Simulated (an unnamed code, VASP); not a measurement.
# Mg2BrCl3: VASP beside the unnamed code, part 2 of 2

One calculation is typed for both programs; each brings its own data sets and cutoff. How far apart do they land? The cell is invented: As first built, before any earlier steps moved the atoms (in the runner's words): it takes the MgCl2 structure with some of its atoms replaced by other elements, volume scaled by an estimate. It may not be a known or stable phase. The cell is taken from a series of VASP runs on this material, whose earlier steps may have relaxed, scaled or displaced it; both programs get it as it stands.

VASP 6.6.1 and the unnamed code.

So far. Step 2 (VASP: single point, PBE): Spin-orbit coupling is off here; it would split degenerate levels, and it lifts a valence top of Br p states by about 0.1 eV.

### 3. The unnamed code: single point, PBE

Level of this step: the unnamed code beside VASP: Kohn-Sham DFT, plane waves, PBE (unnamed code).

The unnamed code runs on its default PAW (the set named soft_2) files.

The same cell, functional, mesh and smearing now go to the unnamed code, which takes its cutoff from its data sets.

File input.yaml:

```yaml
crystal:
  lattice:
    - [6.8250522344, 0.0123374072, -0.0203061969]
    - [1.5694631944, 7.1769037554, -0.1079299663]
    - [2.902553197, 2.4592977586, 6.0192145089]
  atoms:
    - { symbol: Br, position: [0.50205, 0.506846, 0.001399] }
    - { symbol: Cl, position: [0.782123, 0.984319, 0.900225] }
    - { symbol: Cl, position: [0.215571, 0.016003, 0.100149] }
    - { symbol: Cl, position: [0.499852, -0.001141, 0.495562] }
    - { symbol: Mg, position: [0.490405, 0.872427, 0.85975] }
    - { symbol: Mg, position: [0.492877, 0.130209, 0.145269] }
hamiltonian:
  xc: pbe
  pseudopotentials: { kind: paw }
kpoints:
  mp_grid: { grid: [5, 4, 5] }
scf:
  occupations: { method: fermi_dirac, width: 0.05 }
  n_extra_bands: 5
output:
  forces: true
  stress: true
  eigenvalues: true
  write_density: true
  write_potential: true
  elf: true
  volumetric_format: npy
```

Launch:

```bash
$ dft run input.yaml --threads 4 --pin off --max-ram 9216MiB --backend cpu --events-out ev --progress --plain --runs-dir out
```

Numbers of over 12 decimals in the logs are rounded to 6 here.

What it wrote:

```text
scf.n_extra_bands = 5 over 24 filled bands (N_el = 48.0): the run solves 29 bands
Engine: dft, aarch64-unknown-linux-gnu
Pseudopotentials: kind: paw
Pseudopotential: Br, paw, valence charge 7, recommended cutoff 420 eV (normal), Br.paw
Pseudopotential: Cl, paw, valence charge 7, recommended cutoff 420 eV (normal), Cl.paw
Pseudopotential: Mg, paw, valence charge 10, recommended cutoff 420 eV (normal), Mg.paw
Functional definition: PBE
  parameter kappa = 0.804
  parameter beta = 0.066725
  exchange = pbe_x(kappa = kappa, mu = beta*pi^2/3)
  correlation = pbe_c(beta = beta)
Crystal: 6 atoms, lattice volume = 296.873 Å³
Basis set: ecut = 420 eV, 5819 PW (Γ), exchange–correlation on 96×100×96 points (8 copies of the dense FFT grid, shifted against one another)
Bands: 29, of which v1, the nominal top of the filled ones, is band 24 counted from 1 (23 counted from 0)
Symmetry: 1 space group operations
Space group: P1 (ITA 1), of the structure as read, at distance tolerance 6.7e-5 Å
k-points: 51 of 100 (time reversal used)
Non-local potential: Br, projectors of the file, l = 0: 2, l = 1: 2, l = 2: 2
Non-local potential: Cl, projectors of the file, l = 0: 2, l = 1: 2, l = 2: 2
Non-local potential: Mg, projectors of the file, l = 0: 3, l = 1: 2, l = 2: 1
PAW form: soft (Blöchl's): semilocal exchange-correlation on the pseudo side does not see the compensation charge
PAW one-centre angular grid: Br, 110 points (default); XC on 64 Gauss nodes
PAW one-centre angular grid: Cl, 110 points (default); XC on 64 Gauss nodes
PAW one-centre angular grid: Mg, 110 points (default); XC on 64 Gauss nodes
Initial density: superposition of atomic densities (neutral atoms: chi_scale 0, normalization atom), corrected by the library's trained network
Initial wavefunctions: pseudopotential atomic-orbital guess
Functional: x = pbe(κ = 0.804, μ = 0.219515), c = pbe(β = 0.066725)
SCF iter   1: F=—  HF=-9879.118271 eV  |F-HF|=—  |Δ(HF+E_count)|=         —  Δρ=7.41e-4  dr2=5.56e-3  ethr=1.77e-3  ⟨swp⟩=10.4  Hψ=8249  notcnv=0
preconditioner: auto → Resta (q_TF=auto, 2.014 Å⁻¹)  ε∞=2.2  [insulator: Δε(μ)=4.635 eV  Ē_g=11.133 eV  σ=0.050 eV  W_gap=1.00  n_scr=40 (ndim 8)  ℏωp=12.2 eV  f_vac=0.431  D(μ)=0.00/eV (n_scr^D=0)  ε∞_Penn≈2.2  vacuum switching on, ρ_ref=9.0e-3 e/Å³]
SCF iter   2: F=—  HF=-9879.122256 eV  |F-HF|=—  |Δ(HF+E_count)|=   3.99e-3  Δρ=3.56e-4  dr2=7.49e-4  ethr=1.16e-5  ⟨swp⟩=3.0  Hψ=3222  notcnv=0  defer=51
SCF iter   3: F=—  HF=-9879.123908 eV  |F-HF|=—  |Δ(HF+E_count)|=   1.65e-3  Δρ=1.64e-4  dr2=1.79e-4  ethr=1.56e-6  ⟨swp⟩=2.3  Hψ=2200  notcnv=0  defer=51
SCF iter   4: F=—  HF=-9879.124262 eV  |F-HF|=—  |Δ(HF+E_count)|=   3.54e-4  Δρ=3.52e-5  dr2=5.36e-6  ethr=3.74e-7  ⟨swp⟩=2.0  Hψ=2211  notcnv=0  defer=51
SCF iter   5: F=—  HF=-9879.124211 eV  |F-HF|=—  |Δ(HF+E_count)|=   5.15e-5  Δρ=1.12e-5  dr2=3.65e-7  ethr=1.12e-8  ⟨swp⟩=2.4  Hψ=2292  notcnv=0  defer=51
SCF iter   6: F=-9879.124210 eV  HF=-9879.124210 eV  |F-HF|=1.02e-10  |Δ(HF+E_count)|=   4.89e-8  Δρ=2.16e-6  dr2=1.60e-8  ethr=2.08e-10  ⟨swp⟩=18.0  Hψ=12756  notcnv=0
SCF 1 converged in 6 iterations: F = -9879.124210 eV  dr2 = 1.60e-8
  greatest PAW one-centre occupation: 1.000 electrons in one spin orbital (limit 2), on the Mg atom at site 4 (counted from 0), in its partial waves of l = 0
WARN: The output density's exchange-correlation potential varies sharply where the density is thin. Do not read a vacuum level from v_tot or v_xc, or from such a field of the output density. On a cell that repeats whose density bears no net charge and no dipole along the vacuum's axis use v_es (v_loc + v_h of the components); under efield.dipole_correction with no amplitude use v_es + v_field, which holds any externa [...]
SCF converged after 6 iterations
Free energy (F): -9879.124210 eV
Harris-Foulkes:  -9879.124210 eV  (|F-HF|=1.02e-10)
Internal energy: -9879.124210 eV  (E = F + TS)
E sigma→0 (E₀):  -9879.124210 eV
Fermi energy:    -0.507116 eV
--- Per-component energies (eV) ---
  E_band       = -1056.185112
  E_kinetic    = 768.866883
  E_local      = -6798.083687  (includes V_loc(G=0)·N_el)
  E_nonlocal   = 346.089439
  E_hartree    = 2615.322304
  E_xc         = -644.004727
  E_vxc        = -544.312774  (∫ρ·V_xc dr)
  E_paw        = -4809.937028  (= ΣΔE_a)
  E_vpaw       = -59.392239  (= ΣTr[D̂ρ^β])
  E_aug_tail   = 0.000261  (compensation charges beyond the density's cutoff)
  E_ewald      = -1357.377656
  E_smearing   = -0.000000  (= −TS)
  E_closure    = 0.000000  (closes the sum)
  Σ components = -9879.124210   (vs F -9879.124210, Δ=0.00e0)
--- Forces (eV/Å), atoms counted from 1 ---
  atom   1  Br    -0.01903257    -0.36671966     0.13921507
  atom   2  Cl    -0.56233667     0.08951679     0.11639339
  atom   3  Cl     0.17221172     0.11976592     0.02580838
  atom   4  Cl     0.10137257     0.00581345     0.26153493
  atom   5  Mg     0.40476244     0.41440115     0.00849889
  atom   6  Mg    -0.09698546    -0.26278935    -0.55144771
  max |Σ_I F_I| component: 1.17e-5 eV/Å
--- Stress (GPa, compression-positive) ---
       -0.695859      -0.125405       0.198656
       -0.125405      -0.045744      -0.329327
        0.198655      -0.329328       0.248155
  P = ⅓ Tr σ = -0.1645 GPa (-1.645 kbar)
--- Band table (eV; the first three rows and the last of 51) ---
  k-point 0: bands = [... 20 lower, -3.4393, -3.3643, -3.1517, -2.9050, 1.7273, 3.9466, 4.7387, 4.8099, ... 1 higher]
  k-point 1: bands = [... 20 lower, -3.4697, -3.3574, -3.1570, -2.9561, 2.0295, 4.1290, 4.6400, 4.7250, ... 1 higher]
  k-point 2: bands = [... 20 lower, -3.5295, -3.3352, -3.1682, -3.0298, 2.6763, 4.0652, 4.3440, 4.7730, ... 1 higher]
  k-point 50: bands = [... 20 lower, -3.6541, -3.4079, -3.0644, -2.9506, 2.4778, 3.9600, 4.2846, 4.5861, ... 1 higher]
```

The job ended after 10 s (4 threads of Arm Neoverse V2, shared host; peak memory 0.74 GiB; 40 s of CPU time).

In the SCF lines HF is the Harris–Foulkes energy and dr2 the Hartree energy of the density residual, in eV; the loop may stop once dr2 is under the threshold and the program's other checks hold. Hψ counts applications of the Hamiltonian.

The run ends at a pressure of -0.16 GPa, with forces up to 0.62 eV/Å.

### 4. Comparison

Known differences besides the potentials themselves: the data sets hold 48 valence electrons in the unnamed code (default PAW (the set named soft_2) files) and 32 in VASP; the cutoff is 420 eV in the unnamed code and 400 eV in VASP; VASP leaves aspherical gradient terms in its spheres out (LASPH is not set), the unnamed code keeps them. Total energies have different zeros and are not compared.

The two programs side by side:

```csv
quantity,unnamed code,VASP,difference
pressure (GPa),-0.16,-0.25,+0.08
gap on the k mesh (eV),4.623,4.611,+0.012
```

Forces (eV/Å; atoms numbered as in POSCAR):

```csv
atom,"unnamed code x, y, z","VASP x, y, z"
Br1,"-0.019, -0.367, 0.139","-0.020, -0.367, 0.139"
Cl2,"-0.562, 0.090, 0.116","-0.579, 0.094, 0.123"
Cl3,"0.172, 0.120, 0.026","0.189, 0.116, 0.019"
Cl4,"0.101, 0.006, 0.262","0.101, 0.006, 0.262"
Mg5,"0.405, 0.414, 0.008","0.410, 0.428, 0.014"
Mg6,"-0.097, -0.263, -0.551","-0.102, -0.277, -0.557"
```

The forces differ by 8.2 meV/Å r.m.s., which is 2.9 % of the r.m.s. force of 0.28 eV/Å (both taken over all components). A gap on the mesh is an upper bound, since the band edges may lie between its points.

### 5. What came out

```
r.m.s. force difference (single point, PBE) : 2.9 % of the r.m.s. force
```

In words: The r.m.s. force difference is 2.9 % of the r.m.s. force (single point, PBE), at about the 3 % picked in this series as the mark of a large difference. Such differences can come from data sets, numerical settings and the points named under the comparisons, not from the functional's error against experiment.

[Lines on the potential files, build, host, timing and source positions are cut from VASP's logs without a mark.]

[Logs are printed without paths, hosts, clocks, repeated set-up lines and the standing remarks that a program may print on its own settings, such as how far it seeks lower states.]

[Hosts, paths, dates, database ids (printed as entryN), source tags and the programs' standing remarks are cut or masked in the printed files.]
